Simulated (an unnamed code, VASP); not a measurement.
# Cross-check of Ga2O3 between VASP and the unnamed code, part 2 of 2

Wanted: the spread between two codes on one cell, functional and k mesh. The cell is taken from a series of runs on this material, whose earlier steps may have relaxed, scaled, displaced or heated it; both programs get it as it stands.

VASP 6.6.1 and the unnamed code.

So far: The starting structure; the unnamed code: dielectric response, PBEsol.

## (3) VASP: dielectric response, PBEsol

Level of this step: PBEsol; plane waves and PAW (Ga_d, O) (VASP).

The same cell, functional and mesh now go to VASP, with its own data sets.

Lines of VASP's logs that name or quote its potential files are left out.

INCAR

```
SYSTEM = Ga2O3
PREC = Accurate
ENCUT = 520
EDIFF = 1E-08
NELM = 120
ISMEAR = 0
SIGMA = 0.01
LREAL = .FALSE.
ALGO = Normal
GGA = PS
NBANDS = 54
LORBIT = 11
LWAVE = .FALSE.
LCHARG = .FALSE.
ISIF = 2
LEPSILON = .TRUE.
LASPH = .TRUE.
GGA_COMPAT = .FALSE.
EFERMI = MIDGAP
KPAR = 2
```

POSCAR

```
Ga2O3
1.0
    2.4986991939      1.4426246522      4.4835497685
   -2.4986991939      1.4426246522      4.4835497685
    0.0000000000     -2.8852493044      4.4835497685
Ga O
4 6
Direct
    0.8555855800      0.8555855800      0.8555855800
    0.6444144200      0.6444144200      0.6444144200
    0.1444144200      0.1444144200      0.1444144200
    0.3555855800      0.3555855800      0.3555855800
    0.7500000000      0.4468328200      0.0531671800
    0.4468328200      0.0531671800      0.7500000000
    0.0531671800      0.7500000000      0.4468328200
    0.2500000000      0.5531671800      0.9468328200
    0.9468328200      0.2500000000      0.5531671800
    0.5531671800      0.9468328200      0.2500000000
```

KPOINTS

```
Automatic mesh
0
Gamma
6 6 6
0 0 0
```

The projector-augmented-wave data sets are Ga_d and O (PBE family, release 64).

The run is started by

```bash
> mpirun -np 2 vasp_std
```

Numbers of over 12 decimals in the logs are rounded to 6 here.

Log:

```text
[banner, memory and clock lines left out]
running    2 mpi-ranks, on    1 nodes
 distrk:  each k-point on    1 cores,    2 groups
 distr:  one band on    1 cores,    1 groups

 POSCAR found type information on POSCAR GaO
 POSCAR found :  2 types and      10 ions
|                                                                             |
|               ----> ADVICE to this user running VASP <----                  |
|                                                                             |
|     You enforced a specific xc type in the INCAR file but a different       |
|     [... a line on the potential file left out ...]
|     I HOPE YOU KNOW WHAT YOU ARE DOING!                                     |
|                                                                             |

 LDA part: xc-table for (Slater+PW92), standard interpolation
 POSCAR, INCAR and KPOINTS ok, starting setup
 FFT: planning ... GRIDC
 FFT: planning ... GRID_SOFT
 FFT: planning ... GRID
 WAVECAR not read
 entering main loop
       N       E                     dE             d eps       ncg     rms          rms(c)
DAV:   1     0.121869287039E+04    0.12187E+04   -0.39564E+04  4100   0.307E+03
DAV:   2     0.200219172472E+03   -0.10185E+04   -0.96008E+03  3520   0.821E+02
DAV:   3    -0.495774303931E+02   -0.24980E+03   -0.24223E+03  3974   0.264E+02
DAV:   4    -0.704284312419E+02   -0.20851E+02   -0.20623E+02  4296   0.822E+01
DAV:   5    -0.712654698554E+02   -0.83704E+00   -0.83543E+00  4602   0.169E+01    0.157E+01
DAV:   6    -0.638077076662E+02    0.74578E+01   -0.25691E+01  6268   0.594E+01    0.453E+00
DAV:   7    -0.638924379830E+02   -0.84730E-01   -0.26390E+00  3862   0.882E+00    0.315E+00
DAV:   8    -0.638401646427E+02    0.52273E-01   -0.48118E-01  5240   0.525E+00    0.132E+00
DAV:   9    -0.638062690067E+02    0.33896E-01   -0.17589E-01  5452   0.452E+00    0.151E-01
DAV:  10    -0.638071579785E+02   -0.88897E-03   -0.10664E-02  4546   0.942E-01    0.508E-02
DAV:  11    -0.638072235581E+02   -0.65580E-04   -0.12047E-03  4464   0.425E-01    0.264E-02
DAV:  12    -0.638072331994E+02   -0.96413E-05   -0.19183E-04  4256   0.116E-01    0.173E-02
DAV:  13    -0.638072327416E+02    0.45784E-06   -0.25857E-05  4892   0.291E-02    0.276E-03
DAV:  14    -0.638072325280E+02    0.21364E-06   -0.20226E-06  4550   0.102E-02    0.170E-03
DAV:  15    -0.638072323443E+02    0.18371E-06   -0.47323E-07  5300   0.120E-02    0.124E-03
DAV:  16    -0.638072324997E+02   -0.15549E-06   -0.20388E-07  5106   0.404E-03    0.455E-04
DAV:  17    -0.638072325543E+02   -0.54510E-07   -0.58876E-08  3782   0.311E-03    0.869E-05
DAV:  18    -0.638072325491E+02    0.51768E-08   -0.40528E-09  2232   0.553E-04
   1 F= -.63807233E+02 E0= -.63807233E+02  d E =0.000000E+00
 Linear response reoptimize wavefunctions to high precision
DAV:   1    -0.638072325465E+02    0.25721E-08   -0.92956E-10  2292   0.254E-04
DAV:   2    -0.638072325465E+02    0.50932E-10   -0.31704E-10  2244   0.133E-04
 Linear response G [H, r] |phi>, progress :
  Direction:   1
       N       E                     dE             d eps       ncg     rms
RMM:   1    -0.233097099408E+03   -0.23310E+03    0.97174E+01  5131   0.345E+02
RMM:   2    -0.233892810654E+03   -0.79571E+00   -0.58579E+02  6167   0.846E+01
RMM:   3    -0.240438722033E+03   -0.65459E+01   -0.30846E+01  6826   0.258E+01
RMM:   4    -0.241025978164E+03   -0.58726E+00   -0.23972E+00  6948   0.652E+00
RMM:   5    -0.241068367812E+03   -0.42390E-01   -0.26187E-01  7191   0.185E+00
RMM:   6    -0.241070375318E+03   -0.20075E-02   -0.35291E-02  7232   0.589E-01
RMM:   7    -0.241070796304E+03   -0.42099E-03   -0.69725E-03  7515   0.216E-01
RMM:   8    -0.241070859814E+03   -0.63510E-04   -0.26780E-03  7536   0.866E-02
RMM:   9    -0.241070746698E+03    0.11312E-03   -0.69640E-04  7776   0.395E-02
RMM:  10    -0.241070735030E+03    0.11668E-04   -0.44034E-04  7729   0.225E-02
RMM:  11    -0.241070736864E+03   -0.18342E-05   -0.43781E-04  7822   0.168E-02
RMM:  12    -0.241070728163E+03    0.87018E-05   -0.36977E-04  7754   0.148E-02
RMM:  13    -0.241070742701E+03   -0.14538E-04   -0.60433E-04  7670   0.142E-02
RMM:  14    -0.241070706901E+03    0.35800E-04   -0.24127E-04  7605   0.140E-02
RMM:  15    -0.241070768063E+03   -0.61162E-04   -0.86229E-04  7657   0.140E-02
 Linear response G [H, r] |phi>, progress :
  Direction:   2
       N       E                     dE             d eps       ncg     rms
RMM:   1    -0.235567218653E+03   -0.23557E+03    0.80599E+01  5054   0.344E+02
RMM:   2    -0.235664543751E+03   -0.97325E-01   -0.54668E+02  6233   0.830E+01
RMM:   3    -0.242592582182E+03   -0.69280E+01   -0.31031E+01  6853   0.252E+01
RMM:   4    -0.243079568761E+03   -0.48699E+00   -0.24310E+00  6943   0.637E+00
RMM:   5    -0.243104183045E+03   -0.24614E-01   -0.24343E-01  7185   0.186E+00
[...]
RMM:   7    -0.240823400138E+03   -0.35695E-03   -0.55799E-03  7459   0.200E-01
RMM:   8    -0.240823581464E+03   -0.18133E-03   -0.27407E-03  7377   0.800E-02
RMM:   9    -0.240823534990E+03    0.46473E-04   -0.14611E-03  7533   0.370E-02
RMM:  10    -0.240823563897E+03   -0.28906E-04   -0.16213E-03  7412   0.217E-02
RMM:  11    -0.240823562094E+03    0.18026E-05   -0.15730E-03  7475   0.164E-02
RMM:  12    -0.240823555664E+03    0.64303E-05   -0.14834E-03  7363   0.146E-02
[...]
RMM:  13    -0.950131546127E+00   -0.34262E-08   -0.27167E-07  5410   0.560E-04
RMM:  14    -0.950131544773E+00    0.13539E-08   -0.24313E-07  5354   0.547E-04
RMM:  15    -0.950131543723E+00    0.10508E-08    0.63849E-07  5371   0.544E-04
 change of polarisation eV/A/(eV/A) component  2 :    -0.087     1.900    -0.151
 dielectric tensor                  component  2 :    -0.161     4.546    -0.281
 Linear response to external field (no local field effect), progress :
  Direction:   3
       N       E                     dE             d eps       ncg     rms          rms(c)
RMM:   1    -0.265871328285E+00   -0.26587E+00    0.38159E+00  4153   0.825E+00
RMM:   2    -0.873007263286E+00   -0.60714E+00   -0.55983E-01  6684   0.225E+00
RMM:   3    -0.901580295086E+00   -0.28573E-01   -0.77292E-02  7007   0.623E-01
RMM:   4    -0.903111238423E+00   -0.15309E-02   -0.47358E-03  7042   0.164E-01
RMM:   5    -0.903210955676E+00   -0.99717E-04   -0.53292E-04  7008   0.561E-02
RMM:   6    -0.903228232109E+00   -0.17276E-04   -0.98305E-05  7022   0.216E-02
RMM:   7    -0.903230926582E+00   -0.26945E-05   -0.19208E-05  7065   0.903E-03
RMM:   8    -0.903231570289E+00   -0.64371E-06   -0.41796E-06  7013   0.387E-03
RMM:   9    -0.903231679043E+00   -0.10875E-06   -0.10800E-06  6705   0.182E-03
RMM:  10    -0.903231712686E+00   -0.33644E-07   -0.53171E-07  6315   0.102E-03
RMM:  11    -0.903231716575E+00   -0.38886E-08   -0.40848E-07  6078   0.728E-04
RMM:  12    -0.903231717919E+00   -0.13438E-08   -0.38725E-07  5661   0.617E-04
RMM:  13    -0.903231719814E+00   -0.18950E-08   -0.39848E-07  5394   0.578E-04
RMM:  14    -0.903231720693E+00   -0.87894E-09   -0.40944E-07  5389   0.566E-04
RMM:  15    -0.903231718266E+00    0.24270E-08   -0.42938E-07  5366   0.562E-04
 change of polarisation eV/A/(eV/A) component  3 :    -0.061    -0.151     1.806
 dielectric tensor                  component  3 :    -0.114    -0.281     4.371
 Linear response to external field, progress :
  Direction:   1
       N       E                     dE             d eps       ncg     rms          rms(c)
RMM:   1    -0.289665450473E+00   -0.28967E+00    0.37825E+00  8826   0.828E+00
RMM:   2    -0.906596053654E+00   -0.61693E+00   -0.47328E-01 14228   0.228E+00    0.149E+00
RMM:   3    -0.925666425927E+00   -0.19070E-01   -0.79761E-02 14448   0.796E-01    0.872E-01
RMM:   4    -0.960162877718E+00   -0.34496E-01   -0.16120E-02 14271   0.600E-01    0.580E-02
RMM:   5    -0.962395489723E+00   -0.22326E-02   -0.15013E-03 14160   0.177E-01    0.407E-02
RMM:   6    -0.964202952741E+00   -0.18075E-02   -0.20108E-04 14851   0.608E-02    0.118E-02
RMM:   7    -0.964230733546E+00   -0.27781E-04   -0.24396E-05 14957   0.190E-02    0.470E-03
RMM:   8    -0.964239711963E+00   -0.89784E-05   -0.41142E-06 15202   0.701E-03    0.140E-03
RMM:   9    -0.964299841831E+00   -0.60130E-04   -0.38903E-07 14838   0.315E-03    0.439E-04
RMM:  10    -0.964300348785E+00   -0.50695E-06   -0.51540E-07 15040   0.140E-03    0.117E-04
RMM:  11    -0.964301467888E+00   -0.11191E-05   -0.61561E-07 15204   0.787E-04    0.480E-05
RMM:  12    -0.964301803852E+00   -0.33596E-06   -0.97280E-07 14457   0.601E-04    0.286E-05
RMM:  13    -0.964302111020E+00   -0.30717E-06   -0.73165E-06 12989   0.553E-04    0.439E-06
 change of polarisation eV/A/(eV/A) component  1 :     1.820    -0.045    -0.102
 dielectric tensor                  component  1 :     4.396    -0.083    -0.191
 Linear response to external field, progress :
  Direction:   2
       N       E                     dE             d eps       ncg     rms          rms(c)
RMM:   1    -0.288686055316E+00   -0.28869E+00    0.37923E+00  8803   0.830E+00
RMM:   2    -0.906822332149E+00   -0.61814E+00   -0.48049E-01 14202   0.229E+00    0.149E+00
RMM:   3    -0.925700080208E+00   -0.18878E-01   -0.80172E-02 14456   0.803E-01    0.872E-01
RMM:   4    -0.959921200784E+00   -0.34221E-01   -0.15994E-02 14291   0.599E-01    0.596E-02
RMM:   5    -0.962390318177E+00   -0.24691E-02   -0.15061E-03 14232   0.176E-01    0.414E-02
RMM:   6    -0.964061364580E+00   -0.16710E-02   -0.18983E-04 14884   0.599E-02    0.107E-02
RMM:   7    -0.964226950091E+00   -0.16559E-03   -0.21966E-05 15013   0.184E-02    0.473E-03
RMM:   8    -0.964237773867E+00   -0.10824E-04   -0.27827E-06 15175   0.726E-03    0.910E-04
RMM:   9    -0.964299084780E+00   -0.61311E-04    0.17797E-07 15005   0.277E-03    0.403E-04
RMM:  10    -0.964300171080E+00   -0.10863E-05    0.48406E-08 15102   0.134E-03    0.855E-05
RMM:  11    -0.964301181641E+00   -0.10106E-05    0.33989E-07 15294   0.750E-04    0.385E-05
RMM:  12    -0.964301572714E+00   -0.39107E-06    0.19147E-06 13882   0.590E-04    0.212E-05
RMM:  13    -0.964301798739E+00   -0.22602E-06   -0.13040E-06 12660   0.545E-04    0.382E-06
 change of polarisation eV/A/(eV/A) component  2 :    -0.045     1.820     0.000
 dielectric tensor                  component  2 :    -0.083     4.396     0.000
 Linear response to external field, progress :
  Direction:   3
       N       E                     dE             d eps       ncg     rms          rms(c)
RMM:   1    -0.265871328285E+00   -0.26587E+00    0.38159E+00  4153   0.825E+00
RMM:   2    -0.873008444248E+00   -0.60714E+00   -0.55985E-01  6690   0.225E+00    0.144E+00
RMM:   3    -0.892449575007E+00   -0.19441E-01   -0.78585E-02  6778   0.801E-01    0.848E-01
RMM:   4    -0.927626895344E+00   -0.35177E-01   -0.14902E-02  6749   0.581E-01    0.548E-02
RMM:   5    -0.928514428273E+00   -0.88753E-03   -0.14291E-03  6888   0.163E-01    0.348E-02
RMM:   6    -0.930420349961E+00   -0.19059E-02   -0.15239E-04  6736   0.540E-02    0.614E-03
RMM:   7    -0.930182275020E+00    0.23807E-03   -0.26022E-05  6724   0.178E-02    0.289E-03
RMM:   8    -0.930334258904E+00   -0.15198E-03   -0.43765E-06  6578   0.759E-03    0.491E-04
RMM:   9    -0.930343489372E+00   -0.92305E-05   -0.10348E-06  7116   0.284E-03    0.294E-04
RMM:  10    -0.930358775378E+00   -0.15286E-04   -0.11165E-07  6727   0.155E-03    0.749E-05
RMM:  11    -0.930357276243E+00    0.14991E-05    0.19782E-09  7142   0.835E-04    0.376E-05
RMM:  12    -0.930358046938E+00   -0.77069E-06   -0.11536E-07  6828   0.624E-04    0.101E-05
RMM:  13    -0.930358437005E+00   -0.39007E-06    0.35952E-09  5759   0.564E-04    0.631E-06
 change of polarisation eV/A/(eV/A) component  3 :    -0.061    -0.150     1.757
 dielectric tensor                  component  3 :    -0.114    -0.280     4.278
 Born effective charges drift removed
```

OUTCAR, selected parts (step 3):

```text
ion  position               nearest neighbor table
   1  0.856  0.856  0.856-   9 1.93  10 1.93   8 1.93   7 2.08   5 2.08   6 2.08   2 2.84
   2  0.644  0.644  0.644-   8 1.93  10 1.93   9 1.93   7 2.08   5 2.08   6 2.08   1 2.84
   3  0.144  0.144  0.144-   7 1.93   6 1.93   5 1.93   8 2.08   9 2.08  10 2.08   4 2.84
   4  0.356  0.356  0.356-   5 1.93   6 1.93   7 1.93   8 2.08   9 2.08  10 2.08   3 2.84
   5  0.750  0.447  0.053-   4 1.93   3 1.93   1 2.08   2 2.08
   6  0.447  0.053  0.750-   3 1.93   4 1.93   1 2.08   2 2.08
   7  0.053  0.750  0.447-   3 1.93   4 1.93   1 2.08   2 2.08
   8  0.250  0.553  0.947-   2 1.93   1 1.93   3 2.08   4 2.08
   9  0.947  0.250  0.553-   1 1.93   2 1.93   3 2.08   4 2.08
  10  0.553  0.947  0.250-   1 1.93   2 1.93   3 2.08   4 2.08

  LATTYP: Found a trigonal (rhomboedric) cell.
 ALAT       =     5.3316866070
 COS(alpha) =     0.5607328553

 Subroutine GETGRP returns: Found 12 space group operations
 (whereof  6 operations were pure point group operations)

The static configuration has the point symmetry S_6 .
 The point group associated with its full space group is D_3d.

 Found     32 irreducible k-points:

   k-points           NKPTS =     32   k-points in BZ     NKDIM =     32   number of bands    NBANDS=     54

   dimension x,y,z NGX =    40 NGY =   40 NGZ =   40
   dimension x,y,z NGXF=    80 NGYF=   80 NGZF=   80

   ENCUT  =  520.0 eV  38.22 Ry    6.18 a.u.   9.91  9.91  9.91*2*pi/ulx,y,z

   NELECT =      88.0000    total number of electrons

 k-points in reciprocal lattice and weights: Automatic mesh
   0.00000000  0.00000000  0.00000000       0.005
   0.16666667 -0.00000000  0.00000000       0.028
   0.33333333 -0.00000000 -0.00000000       0.028
   0.50000000  0.00000000 -0.00000000       0.014
   0.16666667  0.16666667  0.00000000       0.028
   0.33333333  0.16666667  0.00000000       0.056
   0.50000000  0.16666667 -0.00000000       0.056
  -0.33333333  0.16666667  0.00000000       0.056
  -0.16666667  0.16666667  0.00000000       0.028
[...]
-0.33333333  0.50000000  0.33333333       0.028
   0.50000000  0.50000000  0.50000000       0.005

 average (electrostatic) potential at core
       1 -63.3453       2 -63.3453       3 -63.3453       4 -63.3453       5 -69.1148
       6 -69.1148       7 -69.1148       8 -69.1148       9 -69.1148      10 -69.1148

  Total        0.5701034      0.5701034      0.4642907     -0.0000000      0.0000000      0.0000000
  in kB        9.4194086      9.4194086      7.6711411     -0.0000000      0.0000000      0.0000000
  external PRESSURE =       8.8366528 kB  Pullay stress =       0.0000000 kB

  energy-cutoff  :      520.00
  volume of cell :       96.97
      direct lattice vectors                 reciprocal lattice vectors
     2.498699194  1.442624652  4.483549768     0.200104119  0.115530167  0.074345853
    -2.498699194  1.442624652  4.483549768    -0.200104119  0.115530167  0.074345853
     0.000000000 -2.885249304  4.483549768     0.000000000 -0.231060334  0.074345853

 POSITION                                       TOTAL-FORCE (eV/Angst)
 -----------------------------------------------------------------------------------
      0.00000      0.00000     11.50818         0.000000     -0.000000      0.035920
      0.00000      0.00000      8.66779         0.000000     -0.000000     -0.035920
      0.00000      0.00000      1.94247         0.000000     -0.000000     -0.035920
      0.00000      0.00000      4.78286         0.000000     -0.000000      0.035920
      0.75752      1.57318      5.60444        -0.008499      0.014720     -0.000000
      0.98365     -1.44262      5.60444         0.016998     -0.000000     -0.000000
     -1.74118     -0.13056      5.60444        -0.008499     -0.014720     -0.000000
     -0.75752     -1.57318      7.84621         0.008499     -0.014720     -0.000000
      1.74118      0.13056      7.84621         0.008499      0.014720     -0.000000
     -0.98365      1.44262      7.84621        -0.016998     -0.000000     -0.000000
 -----------------------------------------------------------------------------------
    total drift:                               -0.000000     -0.000000      0.000000

 MACROSCOPIC STATIC DIELECTRIC TENSOR (including local field effects in DFT)
 ------------------------------------------------------
           4.396426     0.000000     0.000000
          -0.000000     4.396426     0.000000
          -0.000000     0.000000     4.277745
 ------------------------------------------------------

 PIEZOELECTRIC TENSOR (including local field effects)  for field in x, y, z        (C/m^2)
          XX          YY          ZZ          XY          YZ          ZX
  --------------------------------------------------------------------------------
  x     0.00000     0.00000     0.00000     0.00000     0.00000     0.00000
  y     0.00000     0.00000     0.00000     0.00000     0.00000     0.00000
  z     0.00000     0.00000     0.00000     0.00000     0.00000     0.00000

 BORN EFFECTIVE CHARGES (including local field effects) (in |e|, cummulative output)
 ---------------------------------------------------------------------------------
 ion    1
    1     3.28880     0.04915     0.00000
    2    -0.04915     3.28880    -0.00000
    3    -0.00000     0.00000     3.23115
 ion    2
    1     3.28880    -0.04915     0.00000
    2     0.04915     3.28880    -0.00000
    3    -0.00000    -0.00000     3.23115
 ion    3
    1     3.28880     0.04915     0.00000
    2    -0.04915     3.28880     0.00000
    3     0.00000     0.00000     3.23115
 ion    4
    1     3.28880    -0.04915     0.00000
    2     0.04915     3.28880    -0.00000
    3    -0.00000    -0.00000     3.23115
 ion    5
    1    -2.13779     0.09482    -0.31824
    2     0.09482    -2.24728    -0.18374
    3    -0.45856    -0.26475    -2.15410
 ion    6
    1    -2.30202     0.00000     0.00000
    2     0.00000    -2.08304     0.36748
    3     0.00000     0.52950    -2.15410
 ion    7
    1    -2.13779    -0.09482     0.31824
    2    -0.09482    -2.24728    -0.18374
    3     0.45856    -0.26475    -2.15410
 ion    8
    1    -2.13779     0.09482    -0.31824
    2     0.09482    -2.24728    -0.18374
    3    -0.45856    -0.26475    -2.15410
 ion    9
    1    -2.13779    -0.09482     0.31824
    2    -0.09482    -2.24728    -0.18374
    3     0.45856    -0.26475    -2.15410
 ion   10
    1    -2.30202     0.00000     0.00000
    2     0.00000    -2.08304     0.36748
    3     0.00000     0.52950    -2.15410
```

## (4) Side by side

Known differences besides the potentials themselves: fixed occupations in the unnamed code, narrow Gaussian smearing in VASP; VASP's response is taken on the typed mesh, the unnamed code refines its own for the field response alone; the cutoff is 420 eV in the unnamed code and 520 eV in VASP; the unnamed code makes its cores anew for this functional, VASP keeps those of its PBE data sets. Total energies have different zeros and are not compared.

Compared:

| quantity | unnamed code | VASP | difference |
| --- | --- | --- | --- |
| ε∞ xx | 4.48 | 4.40 | +1.79 % |
| ε∞ yy | 4.48 | 4.40 | +1.79 % |
| ε∞ zz | 4.35 | 4.28 | +1.66 % |

## (5) Outcome

```
difference in ε∞ xx (dielectric response, PBEsol) : 1.8 %
```

In words: The difference in ε∞ xx is 1.8 % (dielectric response, PBEsol), within the 5 % picked in this series as the mark of a large difference. Such differences can come from data sets, numerical settings and the points named under the comparisons, not from the functional's error against experiment.

[Lines on the potential files, build, host, timing and source positions are cut from VASP's logs without a mark.]

[Logs are printed without paths, hosts, clocks, repeated set-up lines and the standing remarks that a program may print on its own settings, such as how far it seeks lower states.]

[Hosts, paths, dates, database ids (printed as entryN), source tags and the programs' standing remarks are cut or masked in the printed files.]

[VASP runs that did not converge can be left out without a line of their own.]
